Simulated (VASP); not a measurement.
# How precision settings and k-mesh change a VASP run on BW, part 2 of 3

Aim: find what the precision settings and k-mesh change for BW, and what they cost. The series runs use r2SCAN. The start is a computed cell from the Materials Project.

VASP 6.6.1; r2SCAN; plane waves and PAW (B, W).

So far. Step 5 (Precision settings: PREC = Single): Against the first of the series the energy stays within 0.01 meV an atom; the pressure moves by +0.03 GPa, after 12 cycles in 16 s. Step 6 (Precision settings: PREC = Accurate): Against the first of the series the energy moves by -0.08 meV an atom and the pressure by +0.02 GPa, after 12 cycles in 16 s.

### 7. Precision settings: LREAL = Auto

File INCAR:

```
SYSTEM = BW
PREC = Accurate
ENCUT = 420
EDIFF = 1E-06
NELM = 100
ISMEAR = -1
SIGMA = 0.05
LREAL = Auto
ALGO = Normal
METAGGA = R2SCAN
LASPH = .TRUE.
NBANDS = 15
LORBIT = 11
LWAVE = .FALSE.
LCHARG = .FALSE.
KPAR = 4
ISIF = 2
```

File POSCAR:

```
BW
1.0
    1.5809060600     -4.2411156800      0.0000000000
    1.5809060600      4.2411156800      0.0000000000
    0.0000000000      0.0000000000      3.0951265000
B W
2 2
Direct
    0.5610218400      0.4389781600      0.2500000000
    0.4389781600      0.5610218400      0.7500000000
    0.8553852300      0.1446147700      0.2500000000
    0.1446147700      0.8553852300      0.7500000000
```

File KPOINTS:

```
Automatic mesh
0
Gamma
7 7 6
0 0 0
```

The projector-augmented-wave data sets are B and W (PBE family, release 64).

Command:

```bash
> mpirun -np 4 vasp_std
```

What it wrote:

```text
[banner, memory and clock lines left out]
running    4 mpi-ranks, on    1 nodes
[...]
|                                                                             |
|               ----> ADVICE to this user running VASP <----                  |
|                                                                             |
|     You have a (more or less) 'small supercell' and for smaller cells       |
|     it is recommended to use the reciprocal-space projection scheme!        |
|     The real-space optimization is not efficient for small cells and it     |
|     is also less accurate ...                                               |
|     Therefore, set LREAL=.FALSE. in the INCAR file.                         |
|                                                                             |

 [... a notice as in an earlier step ...]

 LDA part: xc-table for (None), standard interpolation
 POSCAR, INCAR and KPOINTS ok, starting setup
[...]
entering main loop
       N       E                     dE             d eps       ncg     rms          rms(c)
DAV:   1    -0.407456969241E+02   -0.40746E+02   -0.75614E+03  1920   0.960E+02
DAV:   2    -0.118910041389E+03   -0.78164E+02   -0.73480E+02  2521   0.244E+02
DAV:   3    -0.122215155790E+03   -0.33051E+01   -0.32224E+01  2699   0.427E+01
DAV:   4    -0.122265571846E+03   -0.50416E-01   -0.50377E-01  2275   0.558E+00
[...]
DAV:  10    -0.119089141657E+03   -0.19629E-03   -0.76018E-04  2553   0.179E-01    0.461E-02
DAV:  11    -0.119089120864E+03    0.20793E-04   -0.87130E-05  2403   0.647E-02    0.114E-02
DAV:  12    -0.119089119930E+03    0.93367E-06   -0.23887E-06  2303   0.125E-02
   1 F= -.11908912E+03 E0= -.11908194E+03  d E =-.143609E-01
```

It took 21 s on 4 MPI ranks of Intel Xeon 6975P-C (Granite Rapids), shared host; peak memory 0.63 GiB.

From OUTCAR (step 7):

```text
  Total       -0.6275208     -0.5960563     -0.6090064      0.0000000     -0.0000000      0.0000000
  in kB      -24.2239025    -23.0092924    -23.5092008      0.0000000     -0.0000000      0.0000000
  external PRESSURE =     -23.5807986 kB  Pullay stress =       0.0000000 kB

 POSITION                                       TOTAL-FORCE (eV/Angst)
 -----------------------------------------------------------------------------------
      1.58091     -0.51760      0.77378         0.000000     -0.033171      0.000000
      1.58091      0.51760      2.32134         0.000000      0.033171     -0.000000
      1.58091     -3.01446      0.77378         0.000000      0.061332      0.000000
      1.58091      3.01446      2.32134         0.000000     -0.061332     -0.000000
 -----------------------------------------------------------------------------------
    total drift:                                0.000000     -0.000000      0.000000

  FREE ENERGIE OF THE ION-ELECTRON SYSTEM (eV)
  ---------------------------------------------------
  free  energy   TOTEN  =      -119.0891199302 eV

  energy  without entropy=     -119.0747590590  energy(sigma->0) =     -119.08193949

[... 2 parts as in an earlier step ...]

[... 1 further part left out ...]
[key lines of the parts left out:]
E-fermi :   9.3242
```

Against PREC = Accurate, on which this run builds, the energy moves by -0.14 meV an atom while the pressure stays within 0.01 GPa, after 12 cycles in 21 s.

### 8. Precision settings: ADDGRID on

Changes to INCAR since step 7:

```diff
@@ -7,3 +7,3 @@
 SIGMA = 0.05
-LREAL = Auto
+LREAL = .FALSE.
 ALGO = Normal
@@ -17 +17,2 @@
 ISIF = 2
+ADDGRID = .TRUE.
```

POSCAR is that of step 7.

KPOINTS is that of step 7.

Command:

```bash
> mpirun -np 4 vasp_std
```

What it wrote:

```text
[... set-up lines as in an earlier step ...]
 entering main loop
       N       E                     dE             d eps       ncg     rms          rms(c)
DAV:   1    -0.407456397883E+02   -0.40746E+02   -0.75614E+03  1920   0.960E+02
DAV:   2    -0.118909501532E+03   -0.78164E+02   -0.73480E+02  2521   0.244E+02
DAV:   3    -0.122214578896E+03   -0.33051E+01   -0.32223E+01  2699   0.427E+01
DAV:   4    -0.122264992275E+03   -0.50413E-01   -0.50374E-01  2275   0.558E+00
[...]
DAV:  10    -0.119088577814E+03   -0.19623E-03   -0.76032E-04  2553   0.179E-01    0.461E-02
DAV:  11    -0.119088557002E+03    0.20812E-04   -0.87165E-05  2403   0.647E-02    0.114E-02
DAV:  12    -0.119088556070E+03    0.93191E-06   -0.23897E-06  2303   0.125E-02
   1 F= -.11908856E+03 E0= -.11908138E+03  d E =-.143609E-01
```

Elapsed: 21 s, on 4 MPI ranks; peak memory 0.97 GiB; 80 s of CPU time.

From OUTCAR (step 8):

```text
  Total       -0.6269143     -0.5973236     -0.6101067      0.0000000      0.0000000      0.0000000
  in kB      -24.2004893    -23.0582130    -23.5516748      0.0000000      0.0000000      0.0000000
  external PRESSURE =     -23.6034590 kB  Pullay stress =       0.0000000 kB

 POSITION                                       TOTAL-FORCE (eV/Angst)
 -----------------------------------------------------------------------------------
      1.58091     -0.51760      0.77378         0.000000     -0.033683      0.000000
      1.58091      0.51760      2.32134         0.000000      0.033683      0.000000
      1.58091     -3.01446      0.77378         0.000000      0.060109      0.000000
      1.58091      3.01446      2.32134         0.000000     -0.060109     -0.000000
 -----------------------------------------------------------------------------------
    total drift:                               -0.000000     -0.000000      0.000000

  FREE ENERGIE OF THE ION-ELECTRON SYSTEM (eV)
  ---------------------------------------------------
  free  energy   TOTEN  =      -119.0885560700 eV

  energy  without entropy=     -119.0741952151  energy(sigma->0) =     -119.08137564

[... 2 parts as in an earlier step ...]

[... 1 further part left out ...]
[key lines of the parts left out:]
E-fermi :   9.3242
```

Against PREC = Accurate, on which this run builds, the energy stays within 0.01 meV an atom and the pressure within 0.01 GPa, after 12 cycles in 21 s.

### 9. Precision settings: LASPH off

Changes to INCAR since step 8:

```diff
@@ -10,3 +10,3 @@
 METAGGA = R2SCAN
-LASPH = .TRUE.
+LASPH = .FALSE.
 NBANDS = 15
@@ -17,2 +17 @@
 ISIF = 2
-ADDGRID = .TRUE.
```

POSCAR is that of step 8.

KPOINTS is that of step 8.

Command:

```bash
> mpirun -np 4 vasp_std
```

What it wrote:

```text
[... set-up lines as in an earlier step ...]
 entering main loop
       N       E                     dE             d eps       ncg     rms          rms(c)
[... 1 cycle as in an earlier step ...]
DAV:   2    -0.118909502128E+03   -0.78164E+02   -0.73480E+02  2521   0.244E+02
[... 1 cycle as in an earlier step ...]
DAV:   4    -0.122264992816E+03   -0.50413E-01   -0.50374E-01  2275   0.558E+00
[... 1 cycle as in an earlier step ...]
DAV:   6    -0.119122524170E+03    0.31435E+01   -0.11211E+01  2494   0.200E+01    0.166E+01
DAV:   7    -0.119119889734E+03    0.26344E-02   -0.10541E+00  2540   0.751E+00    0.703E+00
DAV:   8    -0.119112960142E+03    0.69296E-02   -0.52964E-02  2436   0.173E+00    0.535E-01
DAV:   9    -0.119112977193E+03   -0.17050E-04   -0.58511E-03  2431   0.510E-01    0.165E-01
DAV:  10    -0.119113245604E+03   -0.26841E-03   -0.89181E-04  2530   0.195E-01    0.507E-02
DAV:  11    -0.119113223368E+03    0.22236E-04   -0.11499E-04  2438   0.721E-02    0.105E-02
DAV:  12    -0.119113223670E+03   -0.30275E-06   -0.38745E-06  2578   0.154E-02
   1 F= -.11911322E+03 E0= -.11910639E+03  d E =-.136664E-01
```

Run time: 14 s. Hardware: 4 MPI ranks; peak memory 0.66 GiB; 54 s of CPU time.

From OUTCAR (step 9):

```text
  Total       -0.6662305     -0.5778028     -0.5024595      0.0000000      0.0000000      0.0000000
  in kB      -25.7181980    -22.3046601    -19.3962165      0.0000000      0.0000000      0.0000000
  external PRESSURE =     -22.4730249 kB  Pullay stress =       0.0000000 kB

 POSITION                                       TOTAL-FORCE (eV/Angst)
 -----------------------------------------------------------------------------------
      1.58091     -0.51760      0.77378         0.000000     -0.008442      0.000000
      1.58091      0.51760      2.32134         0.000000      0.008442     -0.000000
      1.58091     -3.01446      0.77378         0.000000      0.079338     -0.000000
      1.58091      3.01446      2.32134         0.000000     -0.079338      0.000000
 -----------------------------------------------------------------------------------
    total drift:                                0.000000     -0.000000      0.000000

  FREE ENERGIE OF THE ION-ELECTRON SYSTEM (eV)
  ---------------------------------------------------
  free  energy   TOTEN  =      -119.1132236705 eV

  energy  without entropy=     -119.0995572329  energy(sigma->0) =     -119.10639045

[... 2 parts as in an earlier step ...]

[... 1 further part left out ...]
[key lines of the parts left out:]
E-fermi :   9.3310
```

Against PREC = Accurate, on which this run builds, the energy moves by -6.25 meV an atom and the pressure by +0.11 GPa, after 12 cycles in 14 s.

### 10. The precision settings series as a table

This step: convergence of r2SCAN results with the precision; plane waves and PAW (VASP 6.6.1).

Derived from the runs above.

Differences are taken from the run with PREC = Normal. Results of the series, by row:

```
         setting     status  energy less the reference (meV/atom)  pressure (GPa)  largest force difference (meV/Å)  SCF cycles  wall time (s)
      PREC = Low  converged                               0.05039          -2.381                             8.307          12            6.6
   PREC = Medium  converged                              -0.06758          -2.359                             2.887          12            6.8
   PREC = Normal  converged                                     0          -2.362                                 0          12              7
   PREC = Single  converged                               0.05186          -2.355                             3.499          12           15.8
 PREC = Accurate  converged                              -0.02767           -2.36                              0.42          12           15.8
    LREAL = Auto  converged                               -0.1685          -2.358                              0.93          12             21
ADDGRID = .TRUE.  converged                              -0.02754           -2.36                             0.418          12             21
 LASPH = .FALSE.  converged                                -6.281          -2.247                             25.66          12             14
```

### 11. K-mesh: 2 2 2

This step: r2SCAN; plane waves and PAW (B, W) (VASP 6.6.1).

The sum over the zone converges with the mesh, fast for insulators and slowly for metals.

Changes to INCAR since step 9:

```diff
@@ -10,3 +10,3 @@
 METAGGA = R2SCAN
-LASPH = .FALSE.
+LASPH = .TRUE.
 NBANDS = 15
@@ -15,3 +15,3 @@
 LCHARG = .FALSE.
-KPAR = 4
+NCORE = 4
 ISIF = 2
```

POSCAR is that of step 9.

File KPOINTS:

```
Automatic mesh
0
Gamma
2 2 2
0 0 0
```

Command:

```bash
> mpirun -np 4 vasp_std
```

What it wrote:

```text
[banner, memory and clock lines left out]
running    4 mpi-ranks, on    1 nodes
 distrk:  each k-point on    4 cores,    1 groups
 distr:  one band on    4 cores,    1 groups

 POSCAR found type information on POSCAR B W
 POSCAR found :  2 types and       4 ions
 [... a notice as in an earlier step ...]

 LDA part: xc-table for (None), standard interpolation
 POSCAR, INCAR and KPOINTS ok, starting setup
 FFT: planning ... GRIDC
 FFT: planning ... GRID_SOFT
 FFT: planning ... GRID
 WAVECAR not read
 entering main loop
       N       E                     dE             d eps       ncg     rms          rms(c)
DAV:   1    -0.406723226755E+02   -0.40672E+02   -0.74233E+03   180   0.959E+02
DAV:   2    -0.118404662652E+03   -0.77732E+02   -0.72706E+02   229   0.243E+02
DAV:   3    -0.121418032632E+03   -0.30134E+01   -0.29658E+01   250   0.408E+01
DAV:   4    -0.121468683312E+03   -0.50651E-01   -0.50625E-01   201   0.566E+00
DAV:   5    -0.121470082292E+03   -0.13990E-02   -0.13988E-02   274   0.645E-01    0.375E+01
DAV:   6    -0.118061902739E+03    0.34082E+01   -0.12568E+01   208   0.210E+01    0.170E+01
DAV:   7    -0.118094604701E+03   -0.32702E-01   -0.97336E-01   229   0.725E+00    0.745E+00
DAV:   8    -0.118096524242E+03   -0.19195E-02   -0.51292E-02   215   0.174E+00    0.861E-01
DAV:   9    -0.118097262452E+03   -0.73821E-03   -0.50338E-03   243   0.488E-01    0.160E-01
DAV:  10    -0.118097445305E+03   -0.18285E-03   -0.93582E-04   215   0.205E-01    0.309E-02
DAV:  11    -0.118097424915E+03    0.20390E-04   -0.10523E-04   229   0.648E-02    0.124E-02
DAV:  12    -0.118097422142E+03    0.27726E-05   -0.71952E-06   259   0.203E-02    0.472E-03
DAV:  13    -0.118097421655E+03    0.48745E-06   -0.10455E-06   167   0.797E-03
   1 F= -.11809742E+03 E0= -.11808232E+03  d E =-.302037E-01
```

The job ended after 4 s (4 MPI ranks; peak memory 0.43 GiB; 14 s of CPU time).

From OUTCAR (step 11):

```text
   k-points           NKPTS =      6   k-points in BZ     NKDIM =      6   number of bands    NBANDS=     15

   NELECT =      18.0000    total number of electrons

 E-fermi :   9.2510

 k-point     1 :       0.0000    0.0000    0.0000
  band No.  band energies     occupation
    ...
      6       4.5660      2.00000
      7       6.4224      2.00000
      8       7.8967      2.00000
      9       8.5628      2.00000
     10       9.2022      1.45237
     11      10.4146      0.00000
     12      10.6512      0.00000
     13      11.6623      0.00000
     14      13.6763      0.00000
     15      13.7762      0.00000

  Total        1.2489367     -1.7957824      4.3473110      0.0000000     -0.0000000      0.0000000
  in kB       48.2121440    -69.3217823    167.8172913      0.0000000     -0.0000000      0.0000000
  external PRESSURE =      48.9025510 kB  Pullay stress =       0.0000000 kB

 POSITION                                       TOTAL-FORCE (eV/Angst)
 -----------------------------------------------------------------------------------
      1.58091     -0.51760      0.77378         0.000000      0.842835      0.000000
      1.58091      0.51760      2.32134         0.000000     -0.842835     -0.000000
      1.58091     -3.01446      0.77378         0.000000     -0.151481      0.000000
      1.58091      3.01446      2.32134         0.000000      0.151481     -0.000000
 -----------------------------------------------------------------------------------
    total drift:                                0.000000     -0.000000      0.000000

  FREE ENERGIE OF THE ION-ELECTRON SYSTEM (eV)
  ---------------------------------------------------
  free  energy   TOTEN  =      -118.0974216546 eV

  energy  without entropy=     -118.0672179448  energy(sigma->0) =     -118.08231980

[... 6 parts as in an earlier step ...]

[... 10 further parts left out ...]
```

Numbers from this step:

```
SCF cycles              : 13
irreducible k-points    : 6
free energy (TOTEN)     : -118.0974 eV
energy at zero smearing : -118.0823 eV
Fermi energy            : 9.251 eV
pressure                : 4.890 GPa
```

The series starts at -29.5206 eV an atom and 4.89 GPa, after 13 cycles in 4 s.

### 12. K-mesh: 3 3 3

Changes to INCAR since step 11:

```diff
@@ -15,3 +15,4 @@
 LCHARG = .FALSE.
-NCORE = 4
+KPAR = 2
+NCORE = 2
 ISIF = 2
```

POSCAR is that of step 11.

File KPOINTS:

```
Automatic mesh
0
Gamma
3 3 3
0 0 0
```

Command:

```bash
> mpirun -np 4 vasp_std
```

What it wrote:

```text
[banner, memory and clock lines left out]
running    4 mpi-ranks, on    1 nodes
[...]
[... a notice as in an earlier step ...]

 LDA part: xc-table for (None), standard interpolation
 POSCAR, INCAR and KPOINTS ok, starting setup
[...]
entering main loop
       N       E                     dE             d eps       ncg     rms          rms(c)
DAV:   1    -0.373563634644E+02   -0.37356E+02   -0.75278E+03   240   0.958E+02
DAV:   2    -0.118548698000E+03   -0.81192E+02   -0.75976E+02   311   0.243E+02
DAV:   3    -0.122105734996E+03   -0.35570E+01   -0.34534E+01   324   0.463E+01
DAV:   4    -0.122150742962E+03   -0.45008E-01   -0.44876E-01   289   0.548E+00
[...]
DAV:  11    -0.119009589738E+03   -0.97960E-05   -0.49157E-05   289   0.479E-02    0.254E-02
DAV:  12    -0.119009585592E+03    0.41461E-05   -0.26657E-06   273   0.143E-02    0.331E-03
DAV:  13    -0.119009585649E+03   -0.57482E-07   -0.39216E-07   162   0.501E-03
   1 F= -.11900959E+03 E0= -.11900501E+03  d E =-.915606E-02
```

Elapsed: 4.6 s, on 4 MPI ranks; peak memory 0.53 GiB; 16 s of CPU time.

From OUTCAR (step 12):

```text
  Total        0.9102352     -2.7634382      0.7905971      0.0000000      0.0000000      0.0000000
  in kB       35.1374011   -106.6757620     30.5190635      0.0000000      0.0000000      0.0000000
  external PRESSURE =     -13.6730991 kB  Pullay stress =       0.0000000 kB

 POSITION                                       TOTAL-FORCE (eV/Angst)
 -----------------------------------------------------------------------------------
      1.58091     -0.51760      0.77378         0.000000     -0.374625      0.000000
      1.58091      0.51760      2.32134         0.000000      0.374625      0.000000
      1.58091     -3.01446      0.77378         0.000000      0.654225      0.000000
      1.58091      3.01446      2.32134         0.000000     -0.654225      0.000000
 -----------------------------------------------------------------------------------
    total drift:                                0.000000     -0.000000      0.000000

  FREE ENERGIE OF THE ION-ELECTRON SYSTEM (eV)
  ---------------------------------------------------
  free  energy   TOTEN  =      -119.0095856491 eV

  energy  without entropy=     -119.0004295850  energy(sigma->0) =     -119.00500762

[... 1 part as in an earlier step ...]

[... 2 further parts left out ...]
[key lines of the parts left out:]
E-fermi :   9.5510
```

Against the run before the energy moves by -230.67 meV an atom and the pressure by -6.26 GPa, after 13 cycles in 4.6 s.

### 13. K-mesh: 4 4 4

Changes to INCAR since step 12:

```diff
@@ -15,4 +15,3 @@
 LCHARG = .FALSE.
-KPAR = 2
-NCORE = 2
+KPAR = 4
 ISIF = 2
```

POSCAR is that of step 12.

File KPOINTS:

```
Automatic mesh
0
Gamma
4 4 4
0 0 0
```

Command:

```bash
> mpirun -np 4 vasp_std
```

What it wrote:

```text
[... set-up lines as in an earlier step ...]
 entering main loop
       N       E                     dE             d eps       ncg     rms          rms(c)
DAV:   1    -0.335806491923E+02   -0.33581E+02   -0.75383E+03   630   0.956E+02
DAV:   2    -0.118592279163E+03   -0.85012E+02   -0.80237E+02   799   0.254E+02
DAV:   3    -0.122213929476E+03   -0.36217E+01   -0.35034E+01   890   0.443E+01
DAV:   4    -0.122264714644E+03   -0.50785E-01   -0.50753E-01   709   0.568E+00
[...]
DAV:  10    -0.118991007115E+03   -0.18702E-03   -0.73557E-04   799   0.176E-01    0.502E-02
DAV:  11    -0.118990986934E+03    0.20181E-04   -0.80225E-05   791   0.625E-02    0.853E-03
DAV:  12    -0.118990987228E+03   -0.29357E-06   -0.30025E-06   745   0.132E-02
   1 F= -.11899099E+03 E0= -.11897745E+03  d E =-.270818E-01
```

Elapsed: 8.2 s, on 4 MPI ranks; peak memory 0.6 GiB; 30 s of CPU time.

From OUTCAR (step 13):

```text
  Total       -0.0533928     -1.6273074      0.0541396      0.0000000      0.0000000      0.0000000
  in kB       -2.0610994    -62.8182162      2.0899267      0.0000000      0.0000000      0.0000000
  external PRESSURE =     -20.9297963 kB  Pullay stress =       0.0000000 kB

 POSITION                                       TOTAL-FORCE (eV/Angst)
 -----------------------------------------------------------------------------------
      1.58091     -0.51760      0.77378         0.000000      0.073940      0.000000
      1.58091      0.51760      2.32134         0.000000     -0.073940     -0.000000
      1.58091     -3.01446      0.77378         0.000000     -0.477470      0.000000
      1.58091      3.01446      2.32134         0.000000      0.477470     -0.000000
 -----------------------------------------------------------------------------------
    total drift:                                0.000000     -0.000000      0.000000

  FREE ENERGIE OF THE ION-ELECTRON SYSTEM (eV)
  ---------------------------------------------------
  free  energy   TOTEN  =      -118.9909872276 eV

  energy  without entropy=     -118.9639053837  energy(sigma->0) =     -118.97744631

[... 1 part as in an earlier step ...]

[... 2 further parts left out ...]
[key lines of the parts left out:]
E-fermi :   9.1805
```

Against the run before the energy moves by +6.89 meV an atom and the pressure by -0.73 GPa, after 12 cycles in 8.2 s.

[end of part 2 of 3]

[Lines on the potential files, build, host, timing and source positions are cut from VASP's logs without a mark.]

[Logs are printed without paths, hosts, clocks, repeated set-up lines and the standing remarks that a program may print on its own settings, such as how far it seeks lower states.]

[Hosts, paths, dates, database ids (printed as entryN), source tags and the programs' standing remarks are cut or masked in the printed files.]

[A measured line is paired with the nearest computed mode of its activity, which favours agreement.]

[In band tables of VASP the shares of atoms and orbitals are scaled to a sum of 1 inside the atoms' spheres.]
